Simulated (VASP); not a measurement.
# CaF2 (Fluorite) with PBE + D3(BJ): from relaxation to properties, part 2 of 2

Aim: relax CaF2 (Fluorite) with PBE + D3(BJ), compute its properties on that cell and hold them against experiment. The start is a cell from a database of measured crystal structures.

VASP 6.6.1, plane waves and PAW; the level of theory is named at each step.

So far, least gap on mesh and path (eV): step 4 (band structure (PBE + D3(BJ))) 7.24. The relaxed cell has a = 5.474 Å (conventional setting).

### Step 8. Independent-particle dielectric function (PBE + D3(BJ))

LOPTICS sums transitions from filled to empty bands. The mesh is finer than in the run before. NBANDS is raised for it.

The input, INCAR:

```
SYSTEM = CaF2
PREC = Accurate
ENCUT = 520
EDIFF = 1E-06
NELM = 100
ISMEAR = 0
SIGMA = 0.05
LREAL = .FALSE.
ALGO = Normal
GGA = PE
IVDW = 12
NBANDS = 36
LORBIT = 11
LWAVE = .FALSE.
LCHARG = .FALSE.
KPAR = 2
LOPTICS = .TRUE.
NEDOS = 1500
CSHIFT = 0.1
```

The input, POSCAR:

```
CaF2
1.0
    0.0000000000      2.7369642867      2.7369642867
    2.7369642867      0.0000000000      2.7369642867
    2.7369642867      2.7369642867      0.0000000000
Ca F
1 2
Direct
    0.0000000000      0.0000000000      0.0000000000
    0.2500000000      0.2500000000      0.2500000000
    0.7500000000      0.7500000000      0.7500000000
```

The input, KPOINTS:

```
Automatic mesh
0
Gamma
12 12 12
0 0 0
```

Potentials, in the order of the species: Ca_sv and F (PBE family, release 64).

Launch:

```console
$ mpirun -np 2 vasp_std
```

Wall time 23 s (2 MPI ranks of Intel Xeon 6975P-C (Granite Rapids), shared host); peak memory 0.59 GiB; 44 s of CPU time.

These are independent-particle spectra without excitons or local fields, and fine structure depends on the mesh and on CSHIFT.

Numbers from this step:

```yaml
bands: 36
irreducible_k_points: 72
fermi_energy: -0.7726 eV
pressure: 0.09076 GPa
```

The imaginary dielectric function, xx has structure finer than the step of the table below, so its rows give means over 1 eV, whole bins alone (the curve runs from 0 to 25.0 eV). Peaks (eV: height): 10.3: 4.78, 22.5: 2.13.

The imaginary dielectric function, xx by photon energy; means over each step:

| photon energy (eV) | imaginary dielectric function, xx |
| --- | --- |
| 1 | 0.00165 |
| 2 | 0.00338 |
| 3 | 0.00559 |
| 4 | 0.00862 |
| 5 | 0.0133 |
| 6 | 0.0222 |
| 7 | 0.0559 |
| 8 | 0.405 |
| 9 | 0.959 |
| 10 | 3.99 |
| 11 | 3.57 |
| 12 | 2.20 |
| 13 | 0.763 |
| 14 | 0.324 |
| 15 | 0.511 |
| 16 | 0.619 |
| 17 | 0.644 |
| 18 | 0.593 |
| 19 | 0.617 |
| 20 | 0.592 |
| 21 | 0.672 |
| 22 | 1.35 |
| 23 | 1.32 |
| 24 | 0.714 |

The real dielectric function, xx by photon energy:

photon energy (eV), real dielectric function, xx and a bar from the least value:
```
      0.0       2.30 ##############
      0.5       2.30 ##############
      1.0       2.31 ##############
      1.5       2.32 ##############
      2.0       2.33 ###############
      2.5       2.35 ###############
      3.0       2.38 ###############
      3.5       2.41 ###############
      4.0       2.45 ###############
      4.5       2.49 ###############
      5.0       2.55 ################
      5.5       2.63 ################
      6.0       2.72 #################
      6.5       2.85 #################
      7.0       3.03 ##################
      7.5       3.34 ####################
      8.0       3.57 #####################
      8.5       3.77 ######################
      9.0       4.14 ########################
      9.5       5.27 ##############################
     10.0       3.95 #######################
     10.5       2.06 #############
     11.0       0.33 ####
     11.5       0.35 ####
     12.0       0.21 ###
     12.5      -0.43 
     13.0       0.03 ##
     13.5       0.47 #####
     14.0       0.86 #######
     14.5       1.20 #########
     15.0       1.29 #########
     15.5       1.34 #########
     16.0       1.41 ##########
     16.5       1.36 #########
     17.0       1.35 #########
     17.5       1.41 ##########
     18.0       1.33 #########
     18.5       1.47 ##########
     19.0       1.52 ##########
     19.5       1.49 ##########
     20.0       1.61 ###########
     20.5       1.74 ###########
     21.0       1.73 ###########
     21.5       2.00 #############
     22.0       2.48 ###############
     22.5       1.57 ##########
     23.0       0.91 #######
     23.5       1.23 #########
     24.0       1.54 ##########
     24.5       2.09 #############
```

Its static limit, 2.30, stands beside 2.27 from the response with local fields; local fields, the finite band count and the meshes make the difference. The mean of ε2 over directions passes 5 % of its top at 7.65 eV, against a least direct gap of 7.49 eV on this mesh, so absorption sets in close to the direct gap. The indirect gap (7.24 eV in the band run) doesn't show, since phonons are left out.

### Step 9. A semilocal run for the hybrid's start

This step: PBE; plane waves and PAW (Ca_sv, F) (VASP 6.6.1).

A hybrid converges badly from random orbitals, so a cheap semilocal run writes a WAVECAR on the same mesh first.

The input, INCAR:

```
SYSTEM = CaF2
PREC = Accurate
ENCUT = 520
EDIFF = 1E-05
NELM = 100
ISMEAR = 0
SIGMA = 0.05
LREAL = .FALSE.
ALGO = Normal
GGA = PE
NBANDS = 18
LORBIT = 11
LWAVE = .TRUE.
LCHARG = .FALSE.
KPAR = 2
```

POSCAR is that of step 8.

The input, KPOINTS:

```
Automatic mesh
0
Gamma
4 4 4
0 0 0
```

Launch:

```console
$ mpirun -np 2 vasp_std
```

The job ended after 2.4 s (2 MPI ranks; peak memory 0.3 GiB).

Numbers from this step:

* SCF cycles: 12
* bands: 18
* irreducible k-points: 8
* free energy (TOTEN): -17.33 eV
* Fermi energy: -0.7218 eV
* pressure: 1.860 GPa

The run ends at a pressure of 1.86 GPa.

### Step 10. Band structure (HSE06)

This step: HSE06; plane waves and PAW (Ca_sv, F) (VASP 6.6.1).

HSE06 mixes in a quarter of exact exchange at short range, at far higher cost; in semiconductors this cures much of the gap error, while metals seldom gain.

The input, INCAR:

```
SYSTEM = CaF2
PREC = Accurate
ENCUT = 520
EDIFF = 1E-06
NELM = 100
ISMEAR = 0
SIGMA = 0.05
LREAL = .FALSE.
ALGO = Normal
LHFCALC = .TRUE.
AEXX = 0.25
GGA = PE
HFSCREEN = 0.2
LASPH = .TRUE.
NBANDS = 18
PRECFOCK = Fast
LORBIT = 11
LWAVE = .FALSE.
LCHARG = .FALSE.
KPAR = 2
```

POSCAR is that of step 9.

KPOINTS is that of step 9.

The input, KPOINTS_OPT:

```
Line mode
6
Line-mode
Reciprocal
  0.00000000   0.00000000   0.00000000 GAMMA
  0.50000000   0.00000000   0.50000000 X

  0.50000000   0.00000000   0.50000000 X
  0.50000000   0.25000000   0.75000000 W

  0.50000000   0.25000000   0.75000000 W
  0.37500000   0.37500000   0.75000000 K

  0.37500000   0.37500000   0.75000000 K
  0.00000000   0.00000000   0.00000000 GAMMA

  0.00000000   0.00000000   0.00000000 GAMMA
  0.50000000   0.50000000   0.50000000 L

  0.50000000   0.50000000   0.50000000 L
  0.62500000   0.25000000   0.62500000 U

  0.62500000   0.25000000   0.62500000 U
  0.50000000   0.25000000   0.75000000 W

  0.50000000   0.25000000   0.75000000 W
  0.50000000   0.50000000   0.50000000 L

  0.50000000   0.50000000   0.50000000 L
  0.37500000   0.37500000   0.75000000 K

  0.62500000   0.25000000   0.62500000 U
  0.50000000   0.00000000   0.50000000 X
```

The run starts from files that an earlier step left in the folder.

Launch:

```console
$ mpirun -np 2 vasp_std
```

Run time: 4.4 min. Hardware: 2 MPI ranks; peak memory 0.54 GiB.

The k-mesh is coarse for exact exchange; levels may shift by about 0.1 eV on a finer one. The PAW data sets were made with PBE, which is usual practice but a small mismatch for other functionals.

Numbers from this step:

| Property | Result |
| --- | --- |
| SCF cycles | 10 |
| free energy (TOTEN) | -20.62 eV |
| Fermi energy | -2.259 eV |
| least gap on mesh and path | 9.323 eV |
| least direct gap on mesh and path | 9.591 eV |
| valence top at k | 0.5, 0, 0.5 |

Electronic bands along the path, in eV, zero at the valence-band top; v1 is the highest filled band, c1 the lowest empty one:

| point | v4 | v3 | v2 | v1 | c1 | c2 | c3 | c4 |
| --- | --- | --- | --- | --- | --- | --- | --- | --- |
| Γ | -2.18 | -0.27 | -0.27 | -0.27 | 9.32 | 11.81 | 11.81 | 14.06 |
| 0.60 of the way | -1.93 | -0.83 | -0.28 | -0.28 | 10.86 | 12.42 | 12.46 | 12.95 |
| X | -1.73 | -0.36 | -0.36 | 0.00 | 10.46 | 12.18 | 12.87 | 13.70 |
| 0.60 of the way | -1.47 | -0.67 | -0.31 | -0.05 | 10.67 | 12.33 | 12.62 | 13.06 |
| W | -1.09 | -1.09 | -0.28 | -0.09 | 10.81 | 12.46 | 12.61 | 12.61 |
| 0.40 of the way | -1.30 | -0.88 | -0.31 | -0.10 | 10.78 | 12.45 | 12.49 | 12.83 |
| K | -1.57 | -0.65 | -0.46 | -0.10 | 10.74 | 12.37 | 12.53 | 13.06 |
| 0.60 of the way | -1.64 | -0.96 | -0.66 | -0.24 | 10.61 | 11.84 | 11.99 | 13.53 |
| Γ | -2.18 | -0.27 | -0.27 | -0.27 | 9.32 | 11.81 | 11.81 | 14.06 |
| 0.60 of the way | -1.61 | -0.98 | -0.62 | -0.62 | 11.09 | 11.95 | 11.95 | 13.51 |
| L | -1.34 | -1.27 | -0.88 | -0.88 | 12.03 | 12.03 | 12.40 | 12.80 |
| 0.40 of the way | -1.52 | -0.86 | -0.85 | -0.55 | 11.39 | 12.14 | 12.46 | 13.09 |
| U | -1.57 | -0.65 | -0.46 | -0.10 | 10.74 | 12.37 | 12.53 | 13.06 |
| 0.60 of the way | -1.30 | -0.88 | -0.31 | -0.10 | 10.78 | 12.45 | 12.49 | 12.83 |
| W | -1.09 | -1.09 | -0.28 | -0.09 | 10.81 | 12.46 | 12.61 | 12.61 |
| 0.40 of the way | -1.25 | -1.03 | -0.38 | -0.37 | 11.00 | 12.30 | 12.56 | 12.87 |
| L | -1.34 | -1.27 | -0.88 | -0.88 | 12.03 | 12.03 | 12.40 | 12.80 |
| 0.40 of the way | -1.52 | -0.86 | -0.85 | -0.55 | 11.39 | 12.14 | 12.46 | 13.09 |
| K | -1.57 | -0.65 | -0.46 | -0.10 | 10.74 | 12.37 | 12.53 | 13.06 |
| jump to U | -1.57 | -0.65 | -0.46 | -0.10 | 10.74 | 12.37 | 12.53 | 13.06 |
| 0.40 of the way | -1.67 | -0.47 | -0.39 | -0.03 | 10.57 | 12.25 | 12.73 | 13.33 |
| X | -1.73 | -0.36 | -0.36 | 0.00 | 10.46 | 12.18 | 12.87 | 13.70 |

Of the projections kept (Ca, F), the largest for each band there; the rest of the weight can lie on other orbitals:

| point | v4 | v3 | v2 | v1 | c1 | c2 | c3 | c4 |
| --- | --- | --- | --- | --- | --- | --- | --- | --- |
| Γ | F 0.93 | F 0.99 | F 0.99 | F 0.99 | Ca 0.54 | Ca 1.00 | Ca 1.00 | Ca 0.86 |
| X | F 0.95 | F 0.97 | F 0.97 | F 1.00 | Ca 0.80 | Ca 0.94 | Ca 1.00 | Ca 0.95 |
| W | F 0.96 | F 0.96 | F 0.97 | F 1.00 | Ca 0.79 | Ca 0.97 | Ca 0.95 | Ca 0.95 |
| K | F 0.96 | F 0.97 | F 0.98 | F 0.99 | Ca 0.81 | Ca 0.93 | Ca 0.97 | Ca 0.95 |
| Γ | F 0.93 | F 0.99 | F 0.99 | F 0.99 | Ca 0.54 | Ca 1.00 | Ca 1.00 | Ca 0.86 |
| L | F 0.97 | F 0.97 | F 0.97 | F 0.97 | Ca 0.96 | Ca 0.96 | Ca 0.90 | F 0.77 |

The gap moves by +2.08 eV against PBE with D3(BJ), which ran on another mesh.

### Step 11. Band structure (TB-mBJ)

This step: TB-mBJ; plane waves and PAW (Ca_sv, F) (VASP 6.6.1).

The mesh alone shows little of the dispersion and can miss band extrema, so KPOINTS_OPT adds a path through the symmetry points after the self-consistent cycle. TB-mBJ is a local potential fitted to gaps: it costs far less than a hybrid but gives no energy.

The input, INCAR:

```
SYSTEM = CaF2
PREC = Accurate
ENCUT = 520
EDIFF = 1E-06
NELM = 150
ISMEAR = 0
SIGMA = 0.05
LREAL = .FALSE.
ALGO = Normal
METAGGA = MBJ
LASPH = .TRUE.
NBANDS = 25
LORBIT = 11
LWAVE = .FALSE.
LCHARG = .FALSE.
KPAR = 2
```

POSCAR is that of step 10.

The input, KPOINTS:

```
Automatic mesh
0
Gamma
8 8 8
0 0 0
```

Changes to KPOINTS_OPT since step 10:

```diff
@@ -1,3 +1,3 @@
 Line mode
-6
+16
 Line-mode
```

Launch:

```console
$ mpirun -np 2 vasp_std
```

The job ended after 61 s (2 MPI ranks; peak memory 0.38 GiB).

This functional is a potential without an energy, so its energies, forces and stress mean nothing and are not read.

Numbers from this step:

```
SCF cycles                        : 50
bands                             : 25
irreducible k-points              : 29
Fermi energy                      : 0.8584 eV
least gap on mesh and path        : 10.22 eV
least direct gap on mesh and path : 10.22 eV
valence top at k                  : 0.5, 0.5, 0
conduction bottom at k            : 0.5, 0.5, 0
least direct gap at k             : 0.5, 0.5, 0
```

The electronic bands at the labelled points (eV, zero at the valence-band top; v1 is the highest filled band, c1 the lowest empty one):

| point | v4 | v3 | v2 | v1 | c1 | c2 | c3 | c4 |
| --- | --- | --- | --- | --- | --- | --- | --- | --- |
| Γ | -1.70 | -0.19 | -0.19 | -0.19 | 10.51 | 10.51 | 11.25 | 11.65 |
| 0.53 of the way | -1.25 | -0.82 | -0.20 | -0.20 | 10.42 | 10.83 | 11.02 | 11.45 |
| X | -1.32 | -0.29 | -0.29 | 0.00 | 10.22 | 10.37 | 11.11 | 11.30 |
| 0.53 of the way | -1.16 | -0.47 | -0.26 | -0.03 | 10.32 | 10.47 | 11.03 | 11.08 |
| W | -0.83 | -0.83 | -0.23 | -0.07 | 10.42 | 10.73 | 10.73 | 10.95 |
| 0.47 of the way | -1.02 | -0.65 | -0.26 | -0.08 | 10.39 | 10.62 | 10.90 | 10.96 |
| K | -1.19 | -0.51 | -0.35 | -0.08 | 10.34 | 10.59 | 10.98 | 11.00 |
| 0.53 of the way | -1.13 | -0.79 | -0.56 | -0.18 | 10.62 | 10.64 | 11.16 | 11.24 |
| Γ | -1.70 | -0.19 | -0.19 | -0.19 | 10.51 | 10.51 | 11.25 | 11.65 |
| 0.53 of the way | -1.29 | -0.61 | -0.41 | -0.41 | 10.63 | 10.63 | 11.01 | 11.53 |
| L | -0.97 | -0.90 | -0.67 | -0.67 | 10.60 | 10.71 | 10.71 | 11.43 |
| 0.47 of the way | -1.14 | -0.66 | -0.57 | -0.37 | 10.56 | 10.66 | 10.80 | 11.17 |
| U | -1.19 | -0.51 | -0.35 | -0.08 | 10.34 | 10.59 | 10.98 | 11.00 |
| 0.53 of the way | -1.02 | -0.65 | -0.26 | -0.08 | 10.39 | 10.62 | 10.90 | 10.96 |
| W | -0.83 | -0.83 | -0.23 | -0.07 | 10.42 | 10.73 | 10.73 | 10.95 |
| 0.47 of the way | -0.98 | -0.77 | -0.34 | -0.32 | 10.51 | 10.67 | 10.85 | 11.04 |
| L | -0.97 | -0.90 | -0.67 | -0.67 | 10.60 | 10.71 | 10.71 | 11.43 |
| 0.47 of the way | -1.14 | -0.66 | -0.57 | -0.37 | 10.56 | 10.66 | 10.80 | 11.17 |
| K | -1.19 | -0.51 | -0.35 | -0.08 | 10.34 | 10.59 | 10.98 | 11.00 |
| jump to U | -1.19 | -0.51 | -0.35 | -0.08 | 10.34 | 10.59 | 10.98 | 11.00 |
| 0.47 of the way | -1.28 | -0.36 | -0.30 | -0.02 | 10.26 | 10.43 | 11.07 | 11.19 |
| X | -1.32 | -0.29 | -0.29 | 0.00 | 10.22 | 10.37 | 11.11 | 11.30 |

Of the projections kept (Ca, F), the largest for each band there; the rest of the weight can lie on other orbitals:

| point | v4 | v3 | v2 | v1 | c1 | c2 | c3 | c4 |
| --- | --- | --- | --- | --- | --- | --- | --- | --- |
| Γ | F 0.94 | F 0.99 | F 0.99 | F 0.99 | Ca 1.00 | Ca 1.00 | Ca 0.65 | Ca 0.90 |
| X | F 0.97 | F 0.97 | F 0.97 | F 1.00 | Ca 0.93 | Ca 0.97 | Ca 1.00 | Ca 0.96 |
| W | F 0.97 | F 0.97 | F 0.97 | F 1.00 | Ca 0.94 | Ca 0.97 | Ca 0.97 | Ca 0.99 |
| K | F 0.97 | F 0.97 | F 0.98 | F 0.99 | Ca 0.96 | Ca 0.95 | Ca 0.99 | Ca 0.97 |
| Γ | F 0.94 | F 0.99 | F 0.99 | F 0.99 | Ca 1.00 | Ca 1.00 | Ca 0.65 | Ca 0.90 |
| L | F 0.98 | F 0.98 | F 0.98 | F 0.98 | Ca 0.97 | Ca 0.99 | Ca 0.99 | Ca 0.92 |

The gap moves by +2.98 eV against PBE with D3(BJ).

### Step 12. Bands along the symmetry lines (PBE + D3(BJ)), changed input

This step: PBE with D3(BJ); plane waves and PAW (Ca_sv, F) (VASP 6.6.1).

Levels along the symmetry lines show where the bands peak and cross; KPOINTS_OPT computes them in the converged potential. Some settings are moved from the usual, to see what they do.

The input, INCAR:

```
SYSTEM = CaF2
PREC = Accurate
ENCUT = 520
EDIFF = 1E-06
NELM = 100
ISMEAR = -4
SIGMA = 0.2
LREAL = .FALSE.
ALGO = Normal
GGA = PE
IVDW = 12
NBANDS = 24
LORBIT = 11
LWAVE = .FALSE.
LCHARG = .FALSE.
KPAR = 2
```

POSCAR is that of step 11.

KPOINTS is that of step 11.

KPOINTS_OPT is that of step 11.

Launch:

```console
$ mpirun -np 2 vasp_std
```

Wall time 26 s (2 MPI ranks); peak memory 0.38 GiB; 50 s of CPU time.

This step gave:

```
SCF cycles                        : 13
bands                             : 24
free energy (TOTEN)               : -17.80 eV
Fermi energy                      : -0.9915 eV
pressure                          : 0.1073 GPa
least gap on mesh and path        : 7.239 eV
least direct gap on mesh and path : 7.494 eV
valence top at k                  : 0.5, 0, 0.5
conduction bottom at k            : 0, 0, 0
least direct gap at k             : 0, 0, 0
```

The electronic bands at the labelled points (eV, zero at the valence-band top; v1 is the highest filled band, c1 the lowest empty one):

| point | v4 | v3 | v2 | v1 | c1 | c2 | c3 | c4 |
| --- | --- | --- | --- | --- | --- | --- | --- | --- |
| Γ | -2.09 | -0.26 | -0.26 | -0.26 | 7.24 | 9.14 | 9.14 | 11.17 |
| 0.53 of the way | -1.73 | -1.02 | -0.26 | -0.26 | 8.56 | 9.61 | 9.63 | 10.36 |
| X | -1.64 | -0.36 | -0.36 | 0.00 | 8.10 | 9.48 | 10.04 | 10.82 |
| 0.53 of the way | -1.44 | -0.59 | -0.32 | -0.04 | 8.26 | 9.59 | 9.88 | 10.38 |
| W | -1.04 | -1.04 | -0.28 | -0.09 | 8.42 | 9.71 | 9.89 | 9.89 |
| 0.47 of the way | -1.27 | -0.81 | -0.32 | -0.10 | 8.39 | 9.72 | 9.75 | 10.13 |
| K | -1.49 | -0.64 | -0.44 | -0.10 | 8.35 | 9.67 | 9.77 | 10.29 |
| 0.53 of the way | -1.42 | -1.10 | -0.74 | -0.23 | 8.69 | 9.22 | 9.44 | 10.57 |
| Γ | -2.09 | -0.26 | -0.26 | -0.26 | 7.24 | 9.14 | 9.14 | 11.17 |
| 0.53 of the way | -1.62 | -0.86 | -0.53 | -0.53 | 8.67 | 9.26 | 9.26 | 10.77 |
| L | -1.28 | -1.23 | -0.83 | -0.83 | 9.35 | 9.35 | 9.70 | 10.70 |
| 0.47 of the way | -1.45 | -0.82 | -0.75 | -0.47 | 8.82 | 9.48 | 9.78 | 10.38 |
| U | -1.49 | -0.64 | -0.44 | -0.10 | 8.35 | 9.67 | 9.77 | 10.29 |
| 0.53 of the way | -1.27 | -0.81 | -0.32 | -0.10 | 8.39 | 9.72 | 9.75 | 10.13 |
| W | -1.04 | -1.04 | -0.28 | -0.09 | 8.42 | 9.71 | 9.89 | 9.89 |
| 0.47 of the way | -1.24 | -0.97 | -0.45 | -0.40 | 8.66 | 9.54 | 9.82 | 10.23 |
| L | -1.28 | -1.23 | -0.83 | -0.83 | 9.35 | 9.35 | 9.70 | 10.70 |
| 0.47 of the way | -1.45 | -0.82 | -0.75 | -0.47 | 8.82 | 9.48 | 9.78 | 10.38 |
| K | -1.49 | -0.64 | -0.44 | -0.10 | 8.35 | 9.67 | 9.77 | 10.29 |
| jump to U | -1.49 | -0.64 | -0.44 | -0.10 | 8.35 | 9.67 | 9.77 | 10.29 |
| 0.47 of the way | -1.60 | -0.44 | -0.38 | -0.03 | 8.18 | 9.53 | 9.96 | 10.58 |
| X | -1.64 | -0.36 | -0.36 | 0.00 | 8.10 | 9.48 | 10.04 | 10.82 |

Of the projections kept (Ca, F), the largest for each band there; the rest of the weight can lie on other orbitals:

| point | v4 | v3 | v2 | v1 | c1 | c2 | c3 | c4 |
| --- | --- | --- | --- | --- | --- | --- | --- | --- |
| Γ | F 0.92 | F 0.99 | F 0.99 | F 0.99 | Ca 0.55 | Ca 1.00 | Ca 1.00 | Ca 0.85 |
| X | F 0.95 | F 0.97 | F 0.97 | F 1.00 | Ca 0.81 | Ca 0.95 | Ca 1.00 | Ca 0.95 |
| W | F 0.96 | F 0.96 | F 0.96 | F 1.00 | Ca 0.80 | Ca 0.97 | Ca 0.95 | Ca 0.95 |
| K | F 0.95 | F 0.96 | F 0.97 | F 0.99 | Ca 0.82 | Ca 0.94 | Ca 0.97 | Ca 0.95 |
| Γ | F 0.92 | F 0.99 | F 0.99 | F 0.99 | Ca 0.55 | Ca 1.00 | Ca 1.00 | Ca 0.85 |
| L | F 0.97 | F 0.97 | F 0.97 | F 0.97 | Ca 0.96 | Ca 0.96 | Ca 0.92 | F 0.77 |

Against the sound run “Band structure (PBE + D3(BJ))”, the energy at zero smearing moves by -0.0 meV an atom, the pressure by -0.00 GPa and the gap by +0.00 eV.

### Step 13. Results

```yaml
relaxed_volume: 13.67 Å³/atom
relaxed_conventional_cell_a_b_c: 5.474, 5.474, 5.474 Å
space_group_after_relaxing_within_0p02_a: Fm-3m (No. 225)
band_gap: 7.24 eV, indirect (least direct gap of that run 7.49 eV)
gap_among_the_points_of_the_dos_mesh_alone_an_upper_bound: 7.24 eV
highest_zone_centre_mode: 318 cm⁻¹
static_dielectric_constant_from_modes_and_born_charges_mean: 7.84
lo_mode_by_the_lyddane_sachs_teller_relation: 461 cm⁻¹
electronic_dielectric_constant_mean: 2.27
strongest_peak_of_eps_2_mean_over_directions: 10.3 eV
eps_1_at_zero_frequency_no_local_fields_mean: 2.30
band_gap_hse06: 9.32 eV, indirect (least direct gap of that run 9.59 eV)
band_gap_tb_mbj: 10.2 eV, direct
```

In words: With PBE + D3(BJ), CaF2 (Fluorite) relaxes to 13.67 Å³/atom in space group Fm-3m (held by the symmetry of the run) and has an indirect gap of 7.24 eV (9.32 eV with HSE06). Against the listed cell the volume lies +0.7 %. Dielectric tensor and Born charges (PBE + D3(BJ)): Mean Born effective charge: Ca1 2.36, F2 -1.18 e. Band structure (HSE06): The path shows an indirect gap of 9.32 eV (valence top at X, conduction bottom at Γ). The least direct gap is 9.59 eV. Band structure (TB-mBJ): The path shows a direct gap of 10.22 eV (valence top at X, conduction bottom at X). Bands along the symmetry lines (PBE + D3(BJ)), changed input: On this path the gap is indirect, 7.24 eV, with the valence top at X and the conduction bottom at Γ. The least direct gap is 7.49 eV. The other levels ran on the cell relaxed with PBE + D3(BJ), and without spin-orbit coupling unless named. Semilocal functionals usually underestimate gaps. Modes at Γ alone can't show that the crystal is stable at other wave vectors, and the LO-TO splitting is not included. No search among competing phases was made, and a listed structure need not be the one stable at ambient conditions. All values are for a static lattice at zero temperature.

Comparison with the measured values:

```
                                       quantity  measured  PBE with D3(BJ)
static dielectric constant (mean of the tensor)     6.483   7.84 (+21.0 %)
```

Measured values from arxiv:1209.0110 (2012).

How well it matches: The static dielectric constant is off by +21.0 %: fair agreement. The grades are ours: good and fair within 10 and 25 % for the static dielectric constant. For static dielectric constant the calculation has a static lattice, without zero-point motion or thermal expansion (measured at up to 15 K).

[Lines on the potential files, build, host, timing and source positions are cut from VASP's logs without a mark.]

[Logs are printed without paths, hosts, clocks, repeated set-up lines and the standing remarks that a program may print on its own settings, such as how far it seeks lower states.]

[Hosts, paths, dates, database ids (printed as entryN), source tags and the programs' standing remarks are cut or masked in the printed files.]

[A measured line is paired with the nearest computed mode of its activity, which favours agreement.]

[In band tables of VASP the shares of atoms and orbitals are scaled to a sum of 1 inside the atoms' spheres.]
